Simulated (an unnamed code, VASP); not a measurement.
# CaHI in two plane-wave programs

One calculation is typed for both programs; each brings its own data sets. How far apart do they land? The cell is taken from a series of runs on this material, whose earlier steps may have relaxed, scaled, displaced or heated it; both programs get it as it stands.

Calculated with the unnamed code; plane waves, with VASP 6.6.1 beside it; HSE06 with D3(BJ).

### Step 1. The structure

The structure is tetragonal, space group P4/nmm (No. 129). Conventional cell: a = 4.071 Å, b = 4.071 Å, c = 9.241 Å, α = 90.00°, β = 90.00°, γ = 90.00°. Nearest to Ca lie 4 H at 2.49 Å and 4 I at 3.23 Å. H has 4 Ca at 2.49 Å nearest. I has 4 Ca at 3.23 Å nearest. Farther neighbours and most contacts between anions are not listed.

### Step 2. The unnamed code: single point, HSE06 with D3(BJ)

Unnamed-code runs on PAW files that the input asks for by source.

With cell and atoms fixed, the geometry can't cause a difference; cores, projectors, grids and the points listed under the comparison can.

The input, input.yaml:

```yaml
crystal:
  lattice:
    - [4.071, 0.0, 0.0]
    - [0.0, 4.071, 0.0]
    - [0.0, 0.0, 9.241]
  atoms:
    - { symbol: Ca, position: [0.0, 0.5, 0.1385737474] }
    - { symbol: Ca, position: [0.5, 0.0, 0.8289622335] }
    - { symbol: H, position: [0.0, 0.0, 0.9837679905] }
    - { symbol: H, position: [0.5, 0.5, 0.9837679905] }
    - { symbol: I, position: [0.0, 0.5, 0.6693187967] }
    - { symbol: I, position: [0.5, 0.0, 0.2982171843] }
kpoints:
  mp_grid: { grid: [4, 4, 2] }
hamiltonian:
  xc: hse06
  pseudopotentials: { kind: paw, source: dft }
  dispersion: d3bj
scf:
  occupations: { method: fixed }
  n_extra_bands: 6
  lower_state_search: "off"
  convergence: { dr2_threshold: 1.0e-09 }
output:
  eigenvalues: true
```

Started as:

```
dft run input.yaml --threads 4 --pin off --max-ram 18432MiB --backend cpu --events-out ev --progress --plain --runs-dir out
```

Numbers of over 12 decimals in the logs are rounded to 6 here.

Output:

```text
scf.n_extra_bands = 6 over 28 filled bands (N_el = 56.0): the run solves 34 bands
Engine: dft, aarch64-unknown-linux-gnu
Pseudopotentials: kind: paw
Pseudopotential: Ca, paw, valence charge 10, recommended cutoff 520 eV (normal), Ca.paw
Pseudopotential: H, paw, valence charge 1, recommended cutoff 800 eV (normal), H.paw
Pseudopotential: I, paw, valence charge 17, recommended cutoff 520 eV (normal), I.paw
Functional definition: HSE06
  parameter a = 0.25
  parameter omega = 0.11/bohr
  exchange = pbe_x - a*pbe_x_sr(omega) + a*exact_x_sr(omega)
  correlation = pbe_c
davidson cushion auto → on  (no smearing: the cushion is to keep the highest requested band from converging to the state above it; pin scf.eigensolver.cushion to override)
Crystal: 6 atoms, lattice volume = 153.151 Å³
Basis set: ecut = 800 eV, 7911 PW (Γ)
Bands: 34, of which v1, the nominal top of the filled ones, is band 28 counted from 1 (27 counted from 0)
Symmetry: 16 space group operations
Space group: P4/nmm (ITA 129), of the structure as read, at distance tolerance 5.4e-5 Å
k-points: 12 of 32
Non-local potential: Ca, projectors of the file, l = 0: 2, l = 1: 2, l = 2: 2, l = 3: 1
Non-local potential: H, projectors of the file, l = 0: 2, l = 1: 1, l = 2: 1
Non-local potential: I, projectors of the file, l = 0: 2, l = 1: 2, l = 2: 3, l = 3: 2
PAW form: soft (Blöchl's): semilocal exchange-correlation on the pseudo side does not see the compensation charge
PAW frozen core: Ca, regenerated for the run's functional, and the local potential with it (the file was generated under x = pbe(κ = 0.804, μ = 0.219515), c = pbe(β = 0.066725))
PAW frozen core: I, regenerated for the run's functional, and the local potential with it (the file was generated under x = pbe(κ = 0.804, μ = 0.219515), c = pbe(β = 0.066725))
PAW one-centre angular grid: Ca, 194 points (default); XC on 64 Gauss nodes
PAW one-centre angular grid: H, 110 points (default); XC on 64 Gauss nodes
PAW one-centre angular grid: I, 590 points (default); XC on 64 Gauss nodes
Initial density: superposition of atomic densities (chi_scale 0.1, normalization cell, long waves kept (reshape's long-wave potential 0.90 eV rms))
Initial wavefunctions: pseudopotential atomic-orbital guess
Functional: x = pbe(κ = 0.804, μ = 0.219515), c = pbe(β = 0.066725), warm-up for x = pbe(κ = 0.804, μ = 0.219515) + 0.25 (exact − pbe) at short range (hse, ω = 0.207870 Å⁻¹), c = pbe(β = 0.066725); HSE06 as pw.x's `hse` composes it (authors' and Libxc's form: `xc: wpbeh`)
SCF iter   1: F=—  HF=-18724.489339 eV  |F-HF|=—  |Δ(HF+E_count)|=         —  Δρ=1.51e-1  dr2=2.00e2  ethr=1.00e-1  ⟨swp⟩=7.4  Hψ=1534  notcnv=0
preconditioner: auto → none  [insulator: Δε(μ)=0.203 eV  Ē_g=4.784 eV  n_scr=38 (ndim 8)  ℏωp=13.4 eV  f_vac=0.007]
SCF iter   2: F=—  HF=-18817.279108 eV  |F-HF|=—  |Δ(HF+E_count)|=    9.28e1  Δρ=1.85e-1  dr2=4.79e2  ethr=1.00e-1  ⟨swp⟩=7.7  Hψ=1652  notcnv=0  defer=1  recentre
SCF iter   3: F=—  HF=-18707.099894 eV  |F-HF|=—  |Δ(HF+E_count)|=    1.10e2  Δρ=4.97e-2  dr2=6.78e0  ethr=1.00e-1  ⟨swp⟩=6.2  Hψ=1353  notcnv=0  defer=2
SCF iter   4: F=—  HF=-18706.081616 eV  |F-HF|=—  |Δ(HF+E_count)|=    1.02e0  Δρ=3.61e-2  dr2=3.99e0  ethr=1.21e-2  ⟨swp⟩=4.2  Hψ=988  notcnv=0  defer=4
SCF iter   5: F=—  HF=-18704.992761 eV  |F-HF|=—  |Δ(HF+E_count)|=    1.09e0  Δρ=1.80e-2  dr2=4.26e-1  ethr=7.13e-3  ⟨swp⟩=5.4  Hψ=1248  notcnv=0  defer=2
SCF iter   6: F=—  HF=-18704.833245 eV  |F-HF|=—  |Δ(HF+E_count)|=   1.60e-1  Δρ=5.81e-3  dr2=4.93e-2  ethr=7.60e-4  ⟨swp⟩=4.8  Hψ=1138  notcnv=0  defer=4
iter 7 solved again at ethr=3.06e-6 eV; its pass at ethr=8.81e-5 eV (dr2=1.71e-3 eV) is discarded
SCF iter   7: F=—  HF=-18704.819194 eV  |F-HF|=—  |Δ(HF+E_count)|=   1.41e-2  Δρ=1.15e-3  dr2=1.70e-3  ethr=3.06e-6  ⟨swp⟩=5.6  Hψ=2298  notcnv=0  defer=4
SCF iter   8: F=-18704.818615 eV  HF=-18704.818897 eV  |F-HF|=2.82e-4  |Δ(HF+E_count)|=   2.96e-4  Δρ=3.71e-4  dr2=3.77e-4  ethr=3.03e-6  ⟨swp⟩=3.4  Hψ=1130  notcnv=0  defer=1
SCF 1 stopped early in 8 iterations: F = -18704.818615 eV  dr2 = 3.77e-4
  greatest PAW one-centre occupation: 0.992 electrons in one spin orbital (limit 2), on the I atom at site 5 (counted from 0), in its partial waves of l = 2
Initial density: handed on by an earlier stage of this run
Initial wavefunctions: those handed on with the density
Functional: x = pbe(κ = 0.804, μ = 0.219515) + 0.25 (exact − pbe) at short range (hse, ω = 0.207870 Å⁻¹), c = pbe(β = 0.066725); HSE06 as pw.x's `hse` composes it (authors' and Libxc's form: `xc: wpbeh`)
Exchange kernel: α = 0.2500, screened, ω = 0.2079 Å⁻¹, Wigner–Seitz truncation, v(0) = 1038.6621 eV·Å³, q-mesh 4×4×2, nearest image of the exchange supercell L = 16.28 Å, pair-density grid 40×40×90, without the augmentation charges, whose exchange is taken in its separable form by FFT convolution over the k-point mesh (the finest that the files' search goes to), smooth part of the exact exchange by density-matrix convolution
Frozen-core exchange: fock
SCF iter   1: F=—  HF=-18716.165969 eV  |F-HF|=—  |Δ(HF+E_count)|=         —  Δρ=3.85e-3  dr2=3.14e-2  ethr=6.74e-6  ⟨swp⟩=8.8  Hψ=2159  notcnv=0
preconditioner: auto → none  [insulator: Δε(μ)=4.432 eV  Ē_g=9.824 eV  n_scr=38 (ndim 8)  ℏωp=13.4 eV  f_vac=0.058]
[...]
SCF iter   4: F=—  HF=-18716.172293 eV  |F-HF|=—  |Δ(HF+E_count)|=   4.03e-4  Δρ=1.03e-4  dr2=7.73e-5  ethr=1.92e-6  ⟨swp⟩=4.1  Hψ=1100  notcnv=0
SCF iter   5: F=—  HF=-18716.172708 eV  |F-HF|=—  |Δ(HF+E_count)|=   4.15e-4  Δρ=1.26e-4  dr2=2.52e-5  ethr=7.15e-8  ⟨swp⟩=5.9  Hψ=1493  notcnv=0  defer=2
SCF iter   6: F=-18716.172693 eV  HF=-18716.172701 eV  |F-HF|=7.95e-6  |Δ(HF+E_count)|=   6.47e-6  Δρ=5.38e-5  dr2=9.92e-6  ethr=4.34e-8  ⟨swp⟩=4.5  Hψ=1191  notcnv=0
SCF 2 stopped early in 6 iterations: F = -18716.172693 eV  dr2 = 9.92e-6
hybrid outer 1: dexx = +1.827e-2 eV, tail = 4.44e-5 eV
Exchange kernel: α = 0.2500, screened, ω = 0.2079 Å⁻¹, Wigner–Seitz truncation, v(0) = 1038.6621 eV·Å³, q-mesh 4×4×2, nearest image of the exchange supercell L = 16.28 Å, pair-density grid 40×40×90, without the augmentation charges, whose exchange is taken in its separable form by FFT convolution over the k-point mesh (the finest that the files' search goes to), smooth part of the exact exchange by density-matrix convolution
Frozen-core exchange: fock
SCF iter   1: F=—  HF=-18716.172331 eV  |F-HF|=—  |Δ(HF+E_count)|=         —  Δρ=3.96e-5  dr2=2.77e-6  ethr=3.96e-7  ⟨swp⟩=5.2  Hψ=1097  notcnv=0
preconditioner: auto → none  [insulator: Δε(μ)=4.431 eV  Ē_g=9.702 eV  n_scr=38 (ndim 8)  ℏωp=13.4 eV  f_vac=0.059]
iter 2 solved again at ethr=3.67e-10 eV; its pass at ethr=4.21e-9 eV (dr2=2.06e-7 eV) is discarded
SCF iter   2: F=—  HF=-18716.172331 eV  |F-HF|=—  |Δ(HF+E_count)|=   4.54e-7  Δρ=2.12e-5  dr2=2.94e-7  ethr=3.67e-10  ⟨swp⟩=3.1  Hψ=2235  notcnv=0  defer=1
SCF iter   3: F=—  HF=-18716.172331 eV  |F-HF|=—  |Δ(HF+E_count)|=   7.17e-7  Δρ=6.14e-6  dr2=8.60e-8  ethr=3.67e-10  ⟨swp⟩=6.5  Hψ=1486  notcnv=0
SCF iter   4: F=—  HF=-18716.172331 eV  |F-HF|=—  |Δ(HF+E_count)|=   2.99e-8  Δρ=8.41e-7  dr2=2.76e-9  ethr=1.42e-10  ⟨swp⟩=4.1  Hψ=1153  notcnv=0
SCF iter   5: F=—  HF=-18716.172331 eV  |F-HF|=—  |Δ(HF+E_count)|=   2.81e-8  Δρ=1.14e-6  dr2=2.55e-9  ethr=1.04e-12  ⟨swp⟩=8.0  Hψ=1803  notcnv=0  defer=29
SCF iter   6: F=-18716.172331 eV  HF=-18716.172331 eV  |F-HF|=3.64e-12  |Δ(HF+E_count)|=   1.15e-9  Δρ=9.92e-8  dr2=1.35e-10  ethr=1.08e-12 (applied; sched 1.04e-12)  ⟨swp⟩=5.2  Hψ=1338  notcnv=0
SCF 3 converged in 6 iterations: F = -18716.172331 eV  dr2 = 1.35e-10
hybrid outer 2: dexx = +9.235e-7 eV, tail = 2.79e-9 eV, Δε = 4.88e-3 eV (about 5.29e-5 eV left of the loop's levels)
the search or the solves at the SCF's close seem to have found levels that the self-consistency loop had missed (the run counts 1). By its estimate they hold under 1e-12 electrons; where the run keeps them, the occupations were computed again with them
hybrid SCF converged: 2 outer / 12 inner (+8 warm-up), last move |dexx| = 9.24e-7 eV, tail = 2.79e-9 eV
Stability not checked: this state was not tested for a lower state beside it, because the functional holds exact exchange (a hybrid, or Hartree-Fock), whose exchange loop this test does not read (fock_operator; see scf.lower_state_search)
Free energy (F): -18716.172331 eV
Frozen-core exchange: fock
Harris-Foulkes:  -18716.172331 eV  (|F-HF|=3.64e-12)
Internal energy: -18716.172331 eV  (E = F + TS)
E sigma→0 (E₀):  -18716.172331 eV
Fermi energy:    4.040977 eV
--- Per-component energies (eV) ---
  E_band       = -1205.355418
  E_kinetic    = 1235.340337
  E_local      = -8448.743241  (includes V_loc(G=0)·N_el)
  E_nonlocal   = 2435.892764
  E_hartree    = 2636.600449
  E_xc         = -597.427390
  E_vxc        = -554.429703  (∫ρ·V_xc dr)
  E_exx        = -161.043657  (= α·E_x^exact, valence–valence)
  E_paw        = -11156.950768  (= ΣΔE_a)
  E_vpaw       = -824.529421  (= ΣTr[D̂ρ^β])
  E_aug_tail   = -0.000054  (compensation charges beyond the density's cutoff)
  E_ewald      = -4657.079960
  E_disp       = -1.748756  (pairwise vdW)
  E_core_change = -1.012056  (= ΣΔE_core)
  E_smearing   = -0.000000  (= −TS)
  E_closure    = 0.000000  (closes the sum)
  Σ components = -18716.172331   (vs F -18716.172331, Δ=0.00e0)
--- Band table (eV; the first three rows and the last of 12) ---
  k-point 0: bands = [... 24 lower, 3.2765, 3.5037, 3.5037, 4.0397, 8.5850, 9.3256, 10.0337, 10.2707, ... 2 higher]
  k-point 1: bands = [... 24 lower, 3.5130, 3.5130, 3.9525, 4.0410, 8.5191, 9.1462, 9.6625, 10.0504, ... 2 higher]
  k-point 2: bands = [... 24 lower, 3.3802, 3.4292, 3.5384, 3.8389, 9.0473, 9.1639, 9.9281, 9.9297, ... 2 higher]
  k-point 11: bands = [... 24 lower, 2.7586, 2.7586, 2.9318, 2.9318, 9.0368, 9.0368, 9.8280, 9.8280, ... 2 higher]
```

The job ended after 70 s (4 threads of Arm Neoverse V1, shared host; peak memory 9.3 GiB).

### Step 3. VASP: single point, HSE06 with D3(BJ)

The same cell, functional and mesh now go to VASP, with its own data sets.

Lines of VASP's logs that name or quote its potential files are left out.

The run reads the wave functions of an earlier VASP run, which isn't shown here.

The input, INCAR:

```
SYSTEM = CaHI
PREC = Accurate
ENCUT = 400
EDIFF = 1E-06
NELM = 100
ISMEAR = 0
SIGMA = 0.01
LREAL = .FALSE.
ALGO = Normal
LHFCALC = .TRUE.
AEXX = 0.25
GGA = PE
HFSCREEN = 0.208
IVDW = 12
VDW_S6 = 1
VDW_S8 = 2.31
VDW_A1 = 0.383
VDW_A2 = 5.685
LASPH = .TRUE.
NBANDS = 24
PRECFOCK = Fast
LORBIT = 11
LWAVE = .FALSE.
LCHARG = .FALSE.
KPAR = 4
NCORE = 2
ISIF = 2
```

The input, POSCAR:

```
CaHI
1.0
    4.0710000000      0.0000000000      0.0000000000
    0.0000000000      4.0710000000      0.0000000000
    0.0000000000      0.0000000000      9.2410000000
Ca H I
2 2 2
Direct
    0.0000000000      0.5000000000      0.1385737474
    0.5000000000      0.0000000000      0.8289622335
    0.0000000000      0.0000000000      0.9837679905
    0.5000000000      0.5000000000      0.9837679905
    0.0000000000      0.5000000000      0.6693187967
    0.5000000000      0.0000000000      0.2982171843
```

The input, KPOINTS:

```
Automatic mesh
0
Gamma
4 4 2
0 0 0
```

PAW data sets: Ca_sv, H and I (PBE family, release 64).

Started as:

```
mpirun -np 8 vasp_std
```

Output:

```text
[banner, memory and clock lines left out]
running    8 mpi-ranks, on    1 nodes
 distrk:  each k-point on    2 cores,    4 groups
 distr:  one band on    2 cores,    1 groups

 POSCAR found type information on POSCAR CaH I
 POSCAR found :  3 types and       6 ions
 LDA part: xc-table for (Slater+PW92), standard interpolation
 found WAVECAR, reading the header
 POSCAR, INCAR and KPOINTS ok, starting setup
 FFT: planning ... GRIDC
 FFT: planning ... GRID_SOFT
 FFT: planning ... GRID
 reading WAVECAR
 the WAVECAR file was read successfully
 initial charge from wavefunction
 entering main loop
       N       E                     dE             d eps       ncg     rms          rms(c)
DAV:   1    -0.226835197395E+02   -0.22684E+02   -0.12176E+00   672   0.573E+00    0.527E+00
DAV:   2    -0.226936005797E+02   -0.10081E-01   -0.51198E-02   792   0.132E+00    0.317E+00
DAV:   3    -0.226886754600E+02    0.49251E-02   -0.42736E-03   744   0.479E-01    0.188E+00
DAV:   4    -0.226871247606E+02    0.15507E-02   -0.27543E-03   808   0.289E-01    0.111E+00
DAV:   5    -0.226867728387E+02    0.35192E-03   -0.10220E-03   984   0.133E-01    0.657E-01
DAV:   6    -0.226866654571E+02    0.10738E-03   -0.16218E-04   840   0.557E-02    0.378E-01
DAV:   7    -0.226866254547E+02    0.40002E-04   -0.43311E-05   840   0.304E-02    0.216E-01
DAV:   8    -0.226866120926E+02    0.13362E-04   -0.12663E-05   680   0.189E-02    0.123E-01
DAV:   9    -0.226866083262E+02    0.37663E-05   -0.47896E-06   640   0.132E-02    0.692E-02
DAV:  10    -0.226866073732E+02    0.95305E-06   -0.14532E-06   496   0.819E-03
   1 F= -.24434982E+02 E0= -.24434982E+02  d E =-.353501E-17
```

Hardware: 8 MPI ranks of Intel Xeon Platinum 8488C (Sapphire Rapids), shared host.

From OUTCAR (step 3):

```text
ion  position               nearest neighbor table
   1  0.000  0.500  0.139-   6 3.23   6 3.23   6 3.23   6 3.23
   2  0.500  0.000  0.829-   5 3.23   5 3.23   5 3.23   5 3.23
   3  0.000  0.000  0.984-
   4  0.500  0.500  0.984-
   5  0.000  0.500  0.669-   2 3.23   2 3.23   2 3.23   2 3.23
   6  0.500  0.000  0.298-   1 3.23   1 3.23   1 3.23   1 3.23

  LATTYP: Found a simple tetragonal cell.
 ALAT       =     4.0710000000
 C/A-ratio  =     2.2699582412

 Subroutine GETGRP returns: Found 16 space group operations
 (whereof  4 operations were pure point group operations)

The static configuration has the point symmetry C_2v.
 The point group associated with its full space group is D_4h.

 Found     12 irreducible k-points:

   k-points           NKPTS =     12   k-points in BZ     NKDIM =     32   number of bands    NBANDS=     24

   dimension x,y,z NGX =    28 NGY =   28 NGZ =   60
   dimension x,y,z NGXF=    56 NGYF=   56 NGZF=  120

   ENCUT  =  400.0 eV  29.40 Ry    5.42 a.u.   6.64  6.64 15.07*2*pi/ulx,y,z

   NELECT =      36.0000    total number of electrons

 k-points in reciprocal lattice and weights: Automatic mesh
   0.00000000  0.00000000  0.00000000       0.031
   0.25000000  0.00000000  0.00000000       0.125
   0.50000000  0.00000000  0.00000000       0.062
   0.25000000  0.25000000  0.00000000       0.125
   0.50000000  0.25000000  0.00000000       0.125
   0.50000000  0.50000000  0.00000000       0.031
   0.00000000  0.00000000  0.50000000       0.031
   0.25000000  0.00000000  0.50000000       0.125
   0.50000000  0.00000000  0.50000000       0.062
   0.25000000  0.25000000  0.50000000       0.125
   0.50000000  0.25000000  0.50000000       0.125
   0.50000000  0.50000000  0.50000000       0.031

  exchange ACFDT corr.  =         0.00000000  see jH, gK, PRB 81, 115126

 average (electrostatic) potential at core
       1 -42.0235       2 -42.0234       3 -27.4738       4 -27.4738       5 -89.2795
       6 -89.2795

 E-fermi :   1.1208

 k-point     1 :       0.0000    0.0000    0.0000
  band No.  band energies     occupation
    ...
     14       0.2888      2.00000
     15       0.2888      2.00000
     16       0.5152      2.00000
     17       0.5152      2.00000
     18       1.0636      2.00000
     19       5.6098      0.00000
     20       6.3451      0.00000
     21       7.0341      0.00000
     22       7.3029      0.00000
     23       7.3029      0.00000
    ...

 k-point     2 :       0.2500    0.0000    0.0000
  band No.  band energies     occupation
    ...
     14      -0.1952      2.00000
     15       0.3919      2.00000
     16       0.4465      2.00000
     17       0.5494      2.00000
     18       0.8607      2.00000
     19       6.0720      0.00000
     20       6.1858      0.00000
     21       6.9453      0.00000
     22       6.9577      0.00000
     23       7.6734      0.00000
    ...

 k-point     3 :       0.5000    0.0000    0.0000
  band No.  band energies     occupation
    ...
     14      -1.0430      2.00000
     15       0.5383      2.00000
     16       0.5384      2.00000
     17       0.6644      2.00000
     18       0.6644      2.00000
     19       6.0620      0.00000
     20       6.0620      0.00000
     21       7.3048      0.00000
     22       7.3048      0.00000
     23       7.3499      0.00000
    ...

 Edisp (eV)   -1.74838

  Total      -2.96600    -2.96600    -3.61862     0.00000     0.00000     0.00000
  in kB     -31.02844   -31.02844   -37.85578     0.00000     0.00000     0.00000
  external pressure =      -33.30 kB  Pullay stress =        0.00 kB

  energy-cutoff  :      400.00
  volume of cell :      153.15
      direct lattice vectors                 reciprocal lattice vectors
     4.071000000  0.000000000  0.000000000     0.245639892  0.000000000  0.000000000
     0.000000000  4.071000000  0.000000000     0.000000000  0.245639892  0.000000000
     0.000000000  0.000000000  9.241000000     0.000000000  0.000000000  0.108213397

 POSITION                                       TOTAL-FORCE (eV/Angst)
 -----------------------------------------------------------------------------------
      0.00000      2.03550      1.28056        -0.000000      0.000000     -0.939721
      2.03550      0.00000      7.66044        -0.000000      0.000000      0.939721
      0.00000      0.00000      9.09100        -0.000000      0.000000      0.000000
      2.03550      2.03550      9.09100        -0.000000     -0.000000      0.000000
      0.00000      2.03550      6.18518        -0.000000      0.000000     -0.114951
      2.03550      0.00000      2.75583         0.000000      0.000000      0.114951
 -----------------------------------------------------------------------------------
    total drift:                               -0.000001     -0.000000     -0.000174

  FREE ENERGIE OF THE ION-ELECTRON SYSTEM (eV)
  ---------------------------------------------------
  free  energy   TOTEN  =       -24.4349824028 eV

  energy  without entropy=      -24.4349824028  energy(sigma->0) =      -24.43498240

 total charge
# of ion       s       p       d       tot
------------------------------------------
    1        2.019   5.847   0.172   8.038
    2        2.019   5.847   0.172   8.038
    3        0.521   0.001   0.000   0.522
    4        0.521   0.001   0.000   0.522
    5        1.498   2.932   0.008   4.439
    6        1.498   2.932   0.008   4.439
--------------------------------------------------
tot          8.077  17.560   0.359  25.997

[... 3 further parts left out ...]
```

The run ends at a pressure of -3.33 GPa, with forces up to 0.94 eV/Å.

### Step 4. Side by side

Known differences besides the potentials themselves: exact exchange at q = 0 is treated differently, which shows on coarse meshes; VASP keeps PBE cores, the unnamed code makes them for the functional; fixed occupations in the unnamed code, narrow Gaussian smearing in VASP; the data sets hold 56 valence electrons in the unnamed code (on PAW files that the input asks for by source) and 36 in VASP; the cutoff is 800 eV in the unnamed code and 400 eV in VASP; VASP takes a coarser grid for exact exchange (PRECFOCK = Fast). Total energies have different zeros and are not compared.

Both answers:

| quantity | unnamed code | VASP | difference |
| --- | --- | --- | --- |
| gap on the k mesh (eV) | 4.430 | 4.428 | +0.002 |

A gap on the mesh is an upper bound, since the band edges may lie between its points.

### Step 5. Results

| Item | Value |
| --- | --- |
| difference in gap on the k mesh (single point, HSE06 with D3(BJ)) | 0.0025 eV |

In words: The difference in gap on the k mesh is 0.0025 eV (single point, HSE06 with D3(BJ)), within the 0.08 eV picked in this series as the mark of a large difference. The data sets hold unlike numbers of valence electrons (56 in the unnamed code and 36 in VASP), so part of the differences may come from the potentials. How closely two codes agree says nothing of how well the functional describes the real material.

[Lines on the potential files, build, host, timing and source positions are cut from VASP's logs without a mark.]

[Logs are printed without paths, hosts, clocks, repeated set-up lines and the standing remarks that a program may print on its own settings, such as how far it seeks lower states.]

[Hosts, paths, dates, database ids (printed as entryN), source tags and the programs' standing remarks are cut or masked in the printed files.]

[VASP runs that did not converge can be left out without a line of their own.]
